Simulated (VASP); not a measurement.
# Pb8SO15 (a cell with a defect) (PbO2) in VASP: further runs

One crystal, Pb8SO15 (a cell with a defect) (PbO2), is run at these levels: PBE; tasks: electric field gradients.

Everything below comes from runs of VASP 6.6.1. Logs are shortened: lines on timing, memory, paths and dates and some standing lists are left out, and cuts for length are marked.

**1. The structure**

The cell holds a defect, 24 atoms: a = 7.269 Å, b = 7.269 Å, c = 7.269 Å, α = 60.00°, β = 60.00°, γ = 60.00°.

**2. Electric field gradients, PBE**

Contents of INCAR:

```
SYSTEM = Pb8SO15
ALGO = Fast
EDIFF = 1E-8
ENCUT = 520
GGA = PE
ISIF = 2
ISMEAR = -1
LASPH = .True.
LCHARG = .False.
LEFG = .True.
LREAL = Auto
LWAVE = .False.
NBANDS = 122
NELM = 100
PREC = Accurate
SIGMA = 0.01
```

Contents of KPOINTS:

```
k-points
0
Gamma
  3 3 3
  0 0 0
```

Contents of POSCAR:

```
Pb8SO15
1.0
    0.0000000000      5.1400000000      5.1400000000
    5.1400000000      0.0000000000      5.1400000000
    5.1400000000      5.1400000000      0.0000000000
Pb S O
8 1 15
Direct
    0.0000000000      0.0000000000      0.0000000000
    0.0000000000      0.0000000000      0.5000000000
    0.0000000000      0.5000000000      0.0000000000
    0.0000000000      0.5000000000      0.5000000000
    0.5000000000      0.0000000000      0.0000000000
    0.5000000000      0.0000000000      0.5000000000
    0.5000000000      0.5000000000      0.0000000000
    0.5000000000      0.5000000000      0.5000000000
    0.1250000000      0.1250000000      0.1250000000
    0.1250000000      0.1250000000      0.6250000000
    0.1250000000      0.6250000000      0.1250000000
    0.1250000000      0.6250000000      0.6250000000
    0.6250000000      0.1250000000      0.1250000000
    0.6250000000      0.1250000000      0.6250000000
    0.6250000000      0.6250000000      0.1250000000
    0.6250000000      0.6250000000      0.6250000000
    0.3750000000      0.3750000000      0.3750000000
    0.3750000000      0.3750000000      0.8750000000
    0.3750000000      0.8750000000      0.3750000000
    0.3750000000      0.8750000000      0.8750000000
    0.8750000000      0.3750000000      0.3750000000
    0.8750000000      0.3750000000      0.8750000000
    0.8750000000      0.8750000000      0.3750000000
    0.8750000000      0.8750000000      0.8750000000
```

Potentials or basis: VASP PAW PBE potentials, release 64 (Pb_d, S, O).

Started as:

```
$ cat potpaw_PBE.64/Pb_d/POTCAR potpaw_PBE.64/S/POTCAR potpaw_PBE.64/O/POTCAR > POTCAR
$ mpirun -np 1 vasp_std > vasp.out
```

OUTCAR:

```text
SYSTEM = Pb8SO15
   EDIFF = 1E-8
   ENCUT = 520
   GGA = PE
   ISIF = 2
   ISMEAR = -1
   LASPH = .True.
   LREAL = Auto
   NELM = 100
   PREC = Accurate

 ion  position               nearest neighbor table
   1  0.000  0.000  0.000-   9 2.23  10 2.23  11 2.23  13 2.23  20 2.23  22 2.23  23 2.23  24 2.23
                             5 3.63   2 3.63   3 3.63   2 3.63   4 3.63   6 3.63   3 3.63   4 3.63
   2  0.000  0.000  0.500-   9 2.23  10 2.23  12 2.23  14 2.23  19 2.23  21 2.23  23 2.23  24 2.23
                             6 3.63   1 3.63   4 3.63   1 3.63   3 3.63   5 3.63   3 3.63   4 3.63
   3  0.000  0.500  0.000-   9 2.23  11 2.23  12 2.23  15 2.23  18 2.23  21 2.23  22 2.23  24 2.23
                             7 3.63   1 3.63   4 3.63   2 3.63   4 3.63   8 3.63   1 3.63   2 3.63
   4  0.000  0.500  0.500-  10 2.23  11 2.23  12 2.23  16 2.23  17 2.23  21 2.23  22 2.23  23 2.23
                             8 3.63   2 3.63   3 3.63   1 3.63   3 3.63   7 3.63   1 3.63   2 3.63
   5  0.500  0.000  0.000-   9 2.23  13 2.23  14 2.23  15 2.23  18 2.23  19 2.23  20 2.23  24 2.23
                             7 3.63   1 3.63   6 3.63   2 3.63   6 3.63   8 3.63   3 3.63   7 3.63
   6  0.500  0.000  0.500-  10 2.23  13 2.23  14 2.23  16 2.23  17 2.23  19 2.23  20 2.23  23 2.23
                             8 3.63   2 3.63   5 3.63   1 3.63   5 3.63   7 3.63   4 3.63   7 3.63
   7  0.500  0.500  0.000-  11 2.23  13 2.23  15 2.23  16 2.23  17 2.23  18 2.23  20 2.23  22 2.23
                             8 3.63   3 3.63   5 3.63   4 3.63   6 3.63   8 3.63   1 3.63   5 3.63
   8  0.500  0.500  0.500-  12 2.23  14 2.23  15 2.23  16 2.23  17 2.23  18 2.23  19 2.23  21 2.23
                             7 3.63   4 3.63   6 3.63   3 3.63   5 3.63   7 3.63   2 3.63   5 3.63
   9  0.125  0.125  0.125-   1 2.23   2 2.23   3 2.23   5 2.23
  10  0.125  0.125  0.625-   1 2.23   2 2.23   4 2.23   6 2.23
  11  0.125  0.625  0.125-   1 2.23   3 2.23   4 2.23   7 2.23
  12  0.125  0.625  0.625-   2 2.23   3 2.23   4 2.23   8 2.23
  13  0.625  0.125  0.125-   1 2.23   5 2.23   6 2.23   7 2.23
  14  0.625  0.125  0.625-   2 2.23   5 2.23   6 2.23   8 2.23
[... 8 lines left out ...]
  23  0.875  0.875  0.375-   1 2.23   2 2.23   4 2.23   6 2.23
  24  0.875  0.875  0.875-   1 2.23   2 2.23   3 2.23   5 2.23

  LATTYP: Found a face centered cubic cell.
 ALAT       =    10.2800000000

  Lattice vectors:

 A1 = (   0.0000000000,   5.1400000000,   5.1400000000)
 A2 = (   5.1400000000,   0.0000000000,   5.1400000000)
 A3 = (   5.1400000000,   5.1400000000,   0.0000000000)

Analysis of symmetry for initial positions (statically):
=====================================================================
 Subroutine PRICEL returns:
 Original cell was already a primitive cell.

 Routine SETGRP: Setting up the symmetry group for a
 face centered cubic supercell.

 Subroutine GETGRP returns: Found 24 space group operations
 (whereof  6 operations were pure point group operations)
 out of a pool of 48 trial point group operations.

The static configuration has the point symmetry C_3v.
 The point group associated with its full space group is T_d .

Analysis of symmetry for dynamics (positions and initial velocities):
=====================================================================
 Subroutine PRICEL returns:
 Original cell was already a primitive cell.

 Routine SETGRP: Setting up the symmetry group for a
 face centered cubic supercell.

 Subroutine GETGRP returns: Found 24 space group operations
 (whereof  6 operations were pure point group operations)
 out of a pool of 48 trial point group operations.

The dynamic configuration has the point symmetry C_3v.
 The point group associated with its full space group is T_d .

 Subroutine INISYM returns: Found 24 space group operations
 (whereof  6 operations are pure point group operations),
 and found     1 'primitive' translations

----------------------------------------------------------------------------------------

                                     Primitive cell

  volume of cell :     271.5935

  direct lattice vectors                    reciprocal lattice vectors
     0.000000000  5.140000000  5.140000000    -0.097276265  0.097276265  0.097276265
     5.140000000  0.000000000  5.140000000     0.097276265 -0.097276265  0.097276265
     5.140000000  5.140000000  0.000000000     0.097276265  0.097276265 -0.097276265

  length of vectors
     7.269057711  7.269057711  7.269057711     0.168487433  0.168487433  0.168487433

  position of ions in fractional coordinates (direct lattice)
     0.000000000  0.000000000  0.000000000
     0.000000000  0.000000000  0.500000000
     0.000000000  0.500000000  0.000000000
     0.000000000  0.500000000  0.500000000
     0.500000000  0.000000000  0.000000000
     0.500000000  0.000000000  0.500000000
[... 16 lines left out ...]
     0.875000000  0.875000000  0.375000000
     0.875000000  0.875000000  0.875000000

  ion indices of the primitive-cell ions
   primitive index   ion index
                 1           1
                 2           2
[... 74 lines left out ...]
   LREAL  =      T    real-space projection
   EDIFFG = 0.1E-06   stopping-criterion for IOM
   NSW    =      0    number of steps for IOM
   IBRION =     -1    ionic relax: 0-MD 1-quasi-New 2-CG
   NFREE  =      0    steps in history (QN), initial steepest desc. (CG)
   ISIF   =      2    stress and relaxation
   ISYM   =      2    0-nonsym 1-usesym 2-fastsym
   POTIM  = 0.5000    time-step for ionic-motion
   TEBEG  =    0.0;   TEEND  =   0.0 temperature during run
   PSTRESS=    0.0 pullay stress
   NELECT =     208.0000    total number of electrons
   NUPDOWN=      -1.0000    fix difference up-down
   EMIN   =  10.00;   EMAX   =-10.00  energy-range for DOS
   EFERMI =   0.00;   METHOD = LEGACY
   ISMEAR =    -1;   SIGMA  =   0.01  broadening in eV -4-tet -1-fermi 0-gaus
   EFERMI_NEDOS =   21; number of points for ismear=-14 and -15
   IALGO  =     68    algorithm
   IMIX   =      4    mixing-type and parameters
     AMIX     =   0.40;   BMIX     =  1.00
     AMIX_MAG =   1.60;   BMIX_MAG =  1.00
  volume/ion in A,a.u.               =      11.32        76.37
  Fermi-wavevector in a.u.,A,eV,Ry     =   1.497808  2.830447 30.523704  2.243429
  Thomas-Fermi vector in A             =   2.609648
   LORBIT       =      0    0 simple, 1 ext, 2 COOP (PROOUT), +10 PAW based schemes
   GGA     = PE    functional components
   LHFCALC =     F    Hartree Fock is set to
   AEXX    =    0.0000 exact exchange contribution
   IVDW    =     0    specifies the selected vdW correction
   LEPSILON=     F    determine dielectric tensor
   LRPA    =     F    only Hartree local field effects (RPA)
 non-spin polarized calculation
 RMM-DIIS sequential band-by-band and
  energy-cutoff  :      520.00
  volume of cell :      271.59
 maximum number of plane-waves:      7391
 NGX is ok and might be reduce to    54
   NGX = 27   NGY = 27   NGZ = 27

 number of electron     207.9999989 magnetization

 Free energy of the ion-electron system (eV)
  ---------------------------------------------------
  ext. energy  EPLUGINS =         0.00000000
  ---------------------------------------------------
  free energy    TOTEN  =      -112.40503561 eV

  energy without entropy =     -112.40247768  energy(sigma->0) =     -112.40375664

 E-fermi :   8.5261     XC(G=0): -12.0816

 val. band max:        8.5020953434   @ k =   0.3333   0.3333   0.0000
 cond. band min:       9.5609999489   @ k =   0.3333   0.3333   0.0000
 fundamental gap:      1.0589046054
 Fermi energy:         8.5260945297

 k-point     1 :       0.0000    0.0000    0.0000
  band No.  band energies     occupation
      1     -11.6303      2.00000
      2     -10.7009      2.00000
      3     -10.6953      2.00000
      4     -10.6953      2.00000
      5     -10.6953      2.00000
      6     -10.4152      2.00000
[... 465 lines left out ...]
    115      14.8190      0.00000
    116      15.1396      0.00000
 [bands above 116 left out]

------------------------ aborting loop because EDIFF is reached ----------------------------------------

  FORCE on cell =-STRESS in cart. coord.  units (eV):
  Direction    XX          YY          ZZ          XY          YZ          ZX
  --------------------------------------------------------------------------------------
  -------------------------------------------------------------------------------------
  Total       73.3795827     73.3795827     73.3795827     -0.0000000      0.0000000      0.0000000
  in kB      432.8789496    432.8789496    432.8789496     -0.0000000      0.0000000      0.0000000
  external PRESSURE =     432.8789496 kB  Pullay stress =       0.0000000 kB

 VOLUME and BASIS-vectors are now :
 -----------------------------------------------------------------------------
  energy-cutoff  :      520.00
  volume of cell :      271.59
      direct lattice vectors                 reciprocal lattice vectors
     0.000000000  5.140000000  5.140000000    -0.097276265  0.097276265  0.097276265
     5.140000000  0.000000000  5.140000000     0.097276265 -0.097276265  0.097276265
     5.140000000  5.140000000  0.000000000     0.097276265  0.097276265 -0.097276265

 POSITION                                       TOTAL-FORCE (eV/Angst)
 -----------------------------------------------------------------------------------
      0.00000      0.00000      0.00000        -3.325582     -3.325582     -3.325582
      2.57000      2.57000      0.00000         3.325582      3.325582     -3.325582
      2.57000      0.00000      2.57000         3.325582     -3.325582      3.325582
      5.14000      2.57000      2.57000         0.138193     -0.138193     -0.138193
      0.00000      2.57000      2.57000        -3.325582      3.325582      3.325582
      2.57000      5.14000      2.57000        -0.138193      0.138193     -0.138193
[... 16 lines left out ...]
      6.42500      6.42500      8.99500        -0.000000     -0.000000     -0.908980
      8.99500      8.99500      8.99500        -0.000000     -0.000000     -0.000000
 -----------------------------------------------------------------------------------
    total drift:                                0.000000      0.000000     -0.000000

  FREE ENERGIE OF THE ION-ELECTRON SYSTEM (eV)
  ---------------------------------------------------
  free  energy   TOTEN  =      -112.4050356115 eV

  energy  without entropy=     -112.4024776775  energy(sigma->0) =     -112.40375664

 Electric field gradients (V/A^2)
---------------------------------------------------------------------
 ion       V_xx      V_yy      V_zz      V_xy      V_xz      V_yz
---------------------------------------------------------------------
   1       0.000    -0.000    -0.000  -136.542  -136.542  -136.542
   2       0.000     0.000    -0.000  -136.542   136.542   136.542
   3       0.000    -0.000     0.000   136.542  -136.542   136.542
   4       0.000    -0.000    -0.000     3.996     3.996    -3.996
   5      -0.000     0.000     0.000   136.542   136.542  -136.542
   6      -0.000     0.000    -0.000     3.996    -3.996     3.996
[... 16 lines left out ...]
  23       7.764     7.764   -15.528    -4.080     0.002     0.002
  24       0.000     0.000     0.000     0.002     0.002     0.002
---------------------------------------------------------------------

 Electric field gradients after diagonalization (V/A^2)
 (convention: |V_zz| > |V_xx| > |V_yy|)
----------------------------------------------------------------------
 ion       V_xx      V_yy      V_zz     asymmetry (V_yy - V_xx)/ V_zz
----------------------------------------------------------------------
   1     136.542   136.542  -273.083       0.000
   2     136.542   136.542  -273.083       0.000
   3     136.542   136.542  -273.083       0.000
   4       3.996     3.996    -7.992       0.000
   5     136.542   136.542  -273.083       0.000
   6       3.996     3.996    -7.992       0.000
[... 16 lines left out ...]
  23      11.844     3.684   -15.528       0.526
  24      -0.002    -0.002     0.004       0.000
----------------------------------------------------------------------

           NMR quadrupolar parameters

 Cq : quadrupolar parameter    Cq=e*Q*V_zz/h
 eta: asymmetry parameters     (V_yy - V_xx)/ V_zz
 Q  : nuclear electric quadrupole moment in mb (millibarn)
----------------------------------------------------------------------
 ion       Cq(MHz)       eta       Q (mb)
----------------------------------------------------------------------
   1      -0.660       0.000       1.000
   2      -0.660       0.000       1.000
   3      -0.660       0.000       1.000
   4      -0.019       0.000       1.000
   5      -0.660       0.000       1.000
   6      -0.019       0.000       1.000
[... 16 lines left out ...]
  23      -0.038       0.526       1.000
  24       0.000       0.000       1.000
----------------------------------------------------------------------
```

Run time: 7 min. Hardware: 1 thread of Intel Xeon Platinum 8559C (Emerald Rapids), shared host; peak memory 0.42 GiB.

What came out:

```
Free energy            : -112.4050 eV
Pressure               : 43.3 GPa
Largest force          : 5.760 eV/Å
Band gap on the k mesh : none (metal or under the smearing width)
```

Forces in eV/Å, atoms in the order of the input:
```
Pb  -3.326 -3.326 -3.326
Pb   3.326  3.326 -3.326
Pb   3.326 -3.326  3.326
Pb   0.138 -0.138 -0.138
Pb  -3.326  3.326  3.326
Pb  -0.138  0.138 -0.138
Pb  -0.138 -0.138  0.138
Pb   0.138  0.138  0.138
S    0.000  0.000  0.000
O    0.000  0.000 -0.064
O    0.000 -0.064  0.000
O    0.064  0.000  0.000
O   -0.064  0.000  0.000
O    0.000  0.064  0.000
O    0.000  0.000  0.064
O    0.000  0.000  0.000
O    0.000  0.000  0.000
O    0.000  0.000  0.909
O    0.000  0.909  0.000
O   -0.909  0.000  0.000
O    0.909  0.000  0.000
O    0.000 -0.909  0.000
O    0.000  0.000 -0.909
O    0.000  0.000  0.000
```

Electric field gradients, principal values (V/Å²):
```csv
atom,Vxx,Vyy,Vzz
1 Pb,136.542,136.542,-273.083
2 Pb,136.542,136.542,-273.083
3 Pb,136.542,136.542,-273.083
4 Pb,3.996,3.996,-7.992
5 Pb,136.542,136.542,-273.083
6 Pb,3.996,3.996,-7.992
7 Pb,3.996,3.996,-7.992
8 Pb,3.996,3.996,-7.991
9 S,-0.001,-0.001,0.002
10 O,-0.818,-4.625,5.443
11 O,-0.818,-4.625,5.443
12 O,-0.822,-4.621,5.443
13 O,-0.818,-4.625,5.443
14 O,-0.822,-4.621,5.443
15 O,-0.822,-4.621,5.443
16 O,-0.002,-0.002,0.004
17 O,-0.002,-0.002,0.004
18 O,3.680,11.847,-15.528
19 O,3.680,11.847,-15.528
20 O,3.684,11.844,-15.528
21 O,3.680,11.847,-15.528
22 O,3.684,11.844,-15.528
23 O,3.684,11.844,-15.528
24 O,-0.002,-0.002,0.004
```

Caveat: the pressure on the cell as given is tens of GPa. Spin-orbit coupling is left out, which matters for the levels of Pb.

[end of part 1 of 2]
